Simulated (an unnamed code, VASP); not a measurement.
# TiO2: VASP beside the unnamed code, part 3 of 3

Wanted: the spread between two codes on one cell, functional and k mesh. The cell is taken from a series of runs on this material, whose earlier steps may have relaxed, scaled, displaced or heated it; both programs get it as it stands.

VASP 6.6.1 and the unnamed code.

So far: VASP: relaxation of cell and atoms, PBEsol, pair 1; the unnamed code: relaxation of cell and atoms, PBEsol, pair 1; Comparison; VASP: relaxation of cell and atoms, PBEsol, pair 2; the unnamed code: relaxation of cell and atoms, PBEsol, pair 2; Side by side.

## 8. The unnamed code: relaxation of cell and atoms, PBEsol, pair 3

Level of this step: the unnamed code beside VASP: Kohn-Sham DFT, plane waves, PBEsol (unnamed code).

The relaxed volume is the usual yardstick between codes: in a stiff, nearly cubic crystal its relative difference is about their pressure difference at one cell divided by the bulk modulus.

The cell is taken from a series of runs on this material, whose earlier steps may have relaxed, scaled, displaced or heated it; both programs get it as it stands.

The input, input.yaml:

```yaml
crystal:
  lattice:
    - [4.515, 0.0, 0.0]
    - [0.0, 5.497, 0.0]
    - [0.0, 0.0, 4.939]
  atoms:
    - { symbol: Ti, position: [0.0, 0.171, 0.25] }
    - { symbol: Ti, position: [0.5, 0.329, 0.75] }
    - { symbol: Ti, position: [0.0, 0.829, 0.75] }
    - { symbol: Ti, position: [0.5, 0.671, 0.25] }
    - { symbol: O, position: [0.286, 0.376, 0.412] }
    - { symbol: O, position: [0.214, 0.124, 0.912] }
    - { symbol: O, position: [0.786, 0.124, 0.588] }
    - { symbol: O, position: [0.714, 0.376, 0.088] }
    - { symbol: O, position: [0.714, 0.624, 0.588] }
    - { symbol: O, position: [0.786, 0.876, 0.088] }
    - { symbol: O, position: [0.214, 0.876, 0.412] }
    - { symbol: O, position: [0.286, 0.624, 0.912] }
kpoints:
  mp_grid: { grid: [4, 4, 4] }
hamiltonian:
  xc: pbesol
  pseudopotentials: { kind: paw, paw: { folder: soft_1 }, xc_functional: pbe }
scf:
  occupations: { method: gaussian, width: 0.1 }
output:
  forces: true
  stress: true
  eigenvalues: true
basis:
  ecutwfc: 600.0
relax:
  adjacent_minimum: "off"
  f_tol: 0.05
  max_steps: 80
  cell: { stress_tol: 0.5 }
```

Run with:

```console
$ dft run input.yaml --threads 4 --pin off --max-ram 10240MiB --backend cpu --events-out ev --progress --plain --runs-dir out
```

Numbers of over 12 decimals in the logs are rounded to 6 here.

What it wrote:

```text
[...]
Crystal: 12 atoms, lattice volume = 122.581 Å³
Basis set: ecut = 600 eV, 4077 PW (Γ), exchange–correlation on 80×90×80 points (8 copies of the dense FFT grid, shifted against one another)
Bands: 60, of which v1, the nominal top of the filled ones, is band 48 counted from 1 (47 counted from 0)
Symmetry: 8 space group operations
[...]
k-points: 27 of 64
[...]
- { symbol: O, position: [0.271556, 0.382130, 0.418902] }
    - { symbol: O, position: [0.228444, 0.117870, 0.918902] }
    - { symbol: O, position: [0.771556, 0.117870, 0.581098] }
    - { symbol: O, position: [0.728444, 0.382130, 0.081098] }
    - { symbol: O, position: [0.728444, 0.617870, 0.581098] }
    - { symbol: O, position: [0.771556, 0.882130, 0.081098] }
    - { symbol: O, position: [0.228444, 0.882130, 0.418902] }
    - { symbol: O, position: [0.271556, 0.617870, 0.918902] }
[key lines of the parts left out:]
SCF converged after 4 iterations
Free energy (F): -14399.379677 eV
Fermi energy:    10.258009 eV
P = ⅓ Tr σ = -0.3614 GPa (-3.614 kbar)
```

Run time: 37 s. Hardware: 4 threads of Arm Neoverse V1, shared host; peak memory 0.75 GiB.

## 9. VASP: relaxation of cell and atoms, PBEsol, pair 3

The same cell, functional, mesh and smearing now go to VASP, with its own data sets.

The input, INCAR:

```
SYSTEM = TiO2
PREC = Accurate
ENCUT = 600
EDIFF = 1E-07
NELM = 120
ISMEAR = 0
SIGMA = 0.1
LREAL = .FALSE.
ALGO = Normal
GGA = PS
NBANDS = 60
LASPH = .TRUE.
LORBIT = 11
LWAVE = .FALSE.
LCHARG = .FALSE.
ISIF = 3
IBRION = 2
NSW = 80
EDIFFG = -0.005
GGA_COMPAT = .FALSE.
NELMIN = 4
EFERMI = MIDGAP
KPAR = 2
```

The input, POSCAR:

```
TiO2
1.0
    4.5150000000      0.0000000000      0.0000000000
    0.0000000000      5.4970000000      0.0000000000
    0.0000000000      0.0000000000      4.9390000000
Ti O
4 8
Direct
    0.0000000000      0.1710000000      0.2500000000
    0.5000000000      0.3290000000      0.7500000000
    0.0000000000      0.8290000000      0.7500000000
    0.5000000000      0.6710000000      0.2500000000
    0.2860000000      0.3760000000      0.4120000000
    0.2140000000      0.1240000000      0.9120000000
    0.7860000000      0.1240000000      0.5880000000
    0.7140000000      0.3760000000      0.0880000000
    0.7140000000      0.6240000000      0.5880000000
    0.7860000000      0.8760000000      0.0880000000
    0.2140000000      0.8760000000      0.4120000000
    0.2860000000      0.6240000000      0.9120000000
```

The input, KPOINTS:

```
Automatic mesh
0
Gamma
4 4 4
0 0 0
```

PAW data sets: Ti_sv and O (PBE family, release 64).

Run with:

```console
$ mpirun -np 2 vasp_std
```

What it wrote:

```text
[... set-up lines as in an earlier step ...]
 entering main loop
       N       E                     dE             d eps       ncg     rms          rms(c)
DAV:   1     0.160518525122E+04    0.16052E+04   -0.51812E+04  3240   0.212E+03
DAV:   2     0.196906601670E+03   -0.14083E+04   -0.13392E+04  3280   0.634E+02
DAV:   3    -0.119675007694E+03   -0.31658E+03   -0.30415E+03  4132   0.254E+02
DAV:   4    -0.143878970996E+03   -0.24204E+02   -0.24125E+02  4736   0.764E+01
[...]
DAV:  15    -0.112125107857E+03   -0.19333E-05   -0.22988E-05  4360   0.281E-02    0.874E-03
DAV:  16    -0.112125106967E+03    0.88993E-06   -0.36072E-06  3812   0.998E-03    0.259E-03
DAV:  17    -0.112125106990E+03   -0.23329E-07   -0.24241E-07  2252   0.270E-03
   1 F= -.11212511E+03 E0= -.11212511E+03  d E =-.112125E+03
[... from here on, the cycles between the ionic steps are left out ...]
   2 F= -.11224085E+03 E0= -.11224085E+03  d E =-.115746E+00
   5 F= -.11228561E+03 E0= -.11228561E+03  d E =-.332310E-01
   6 F= -.11229610E+03 E0= -.11229610E+03  d E =-.104897E-01
   7 F= -.11229623E+03 E0= -.11229623E+03  d E =-.106165E-01
   8 F= -.11229456E+03 E0= -.11229456E+03  d E =0.166902E-02
   9 F= -.11229817E+03 E0= -.11229817E+03  d E =-.194206E-02
  10 F= -.11229911E+03 E0= -.11229911E+03  d E =-.940303E-03
  11 F= -.11229991E+03 E0= -.11229991E+03  d E =-.174145E-02
  12 F= -.11230013E+03 E0= -.11230013E+03  d E =-.214615E-03
  13 F= -.11230015E+03 E0= -.11230015E+03  d E =-.235950E-03
[...]
reached required accuracy - stopping structural energy minimisation
```

OUTCAR, selected parts (step 9):

```text
  Total        0.0021512     -0.0131965      0.0483813      0.0000000      0.0000000      0.0000000
  in kB        0.0282855     -0.1735185      0.6361565      0.0000000      0.0000000      0.0000000
  external PRESSURE =       0.1636412 kB  Pullay stress =       0.0000000 kB

 POSITION                                       TOTAL-FORCE (eV/Angst)
 -----------------------------------------------------------------------------------
      0.00000      0.95955      1.22070        -0.000000      0.002665      0.000000
      2.27000      1.78878      3.66210        -0.000000     -0.002665      0.000000
     -0.00000      4.53712      3.66210        -0.000000     -0.002665     -0.000000
      2.27000      3.70789      1.22070        -0.000000      0.002665      0.000000
      1.23349      2.09957      2.04441        -0.002584     -0.001415      0.000611
      1.03651      0.64876      4.48581         0.002584      0.001415      0.000611
      3.50348      0.64876      2.83839        -0.002584      0.001415     -0.000611
      3.30650      2.09957      0.39699         0.002584     -0.001415     -0.000611
      3.30650      3.39710      2.83839         0.002584      0.001415     -0.000611
      3.50348      4.84791      0.39699        -0.002584     -0.001415     -0.000611
      1.03651      4.84791      2.04441         0.002584     -0.001415      0.000611
      1.23349      3.39710      4.48581        -0.002584      0.001415      0.000611
 -----------------------------------------------------------------------------------
    total drift:                               -0.000000     -0.000000     -0.000000

  FREE ENERGIE OF THE ION-ELECTRON SYSTEM (eV)
  ---------------------------------------------------
  free  energy   TOTEN  =      -112.3001481483 eV

  energy  without entropy=     -112.3001481483  energy(sigma->0) =     -112.30014815

[... 2 parts as in an earlier step ...]

[... 2 further parts left out ...]
[key lines of the parts left out:]
E-fermi :   5.9235
```

## 10. Side by side

The two programs side by side:

```tsv
quantity	unnamed code	VASP	difference
volume (Å³)	121.81	121.85	-0.03 %
edge a after relaxation, in the typed setting (Å)	4.540	4.540	+0.01 %
edge b after relaxation, in the typed setting (Å)	5.496	5.497	-0.02 %
edge c after relaxation, in the typed setting (Å)	4.881	4.883	-0.03 %
```

## 11. Outcome

```json
{
  "difference in volume (relaxation of cell and atoms, PBEsol, pair 1)": "-0.15 %",
  "difference in volume (relaxation of cell and atoms, PBEsol, pair 2)": "-0.14 %",
  "difference in volume (relaxation of cell and atoms, PBEsol, pair 3)": "-0.032 %"
}
```

What this shows: The difference in volume is -0.15 % (relaxation of cell and atoms, PBEsol, pair 1), within the 1.2 % picked in this series as the mark of a large difference, as far as the stopping tolerances let one tell. Such differences can come from data sets, numerical settings and the points named under the comparisons, not from the functional's error against experiment.

[Lines on the potential files, build, host, timing and source positions are cut from VASP's logs without a mark.]

[Logs are printed without paths, hosts, clocks, repeated set-up lines and the standing remarks that a program may print on its own settings, such as how far it seeks lower states.]

[Hosts, paths, dates, database ids (printed as entryN), source tags and the programs' standing remarks are cut or masked in the printed files.]

[VASP runs that did not converge can be left out without a line of their own.]
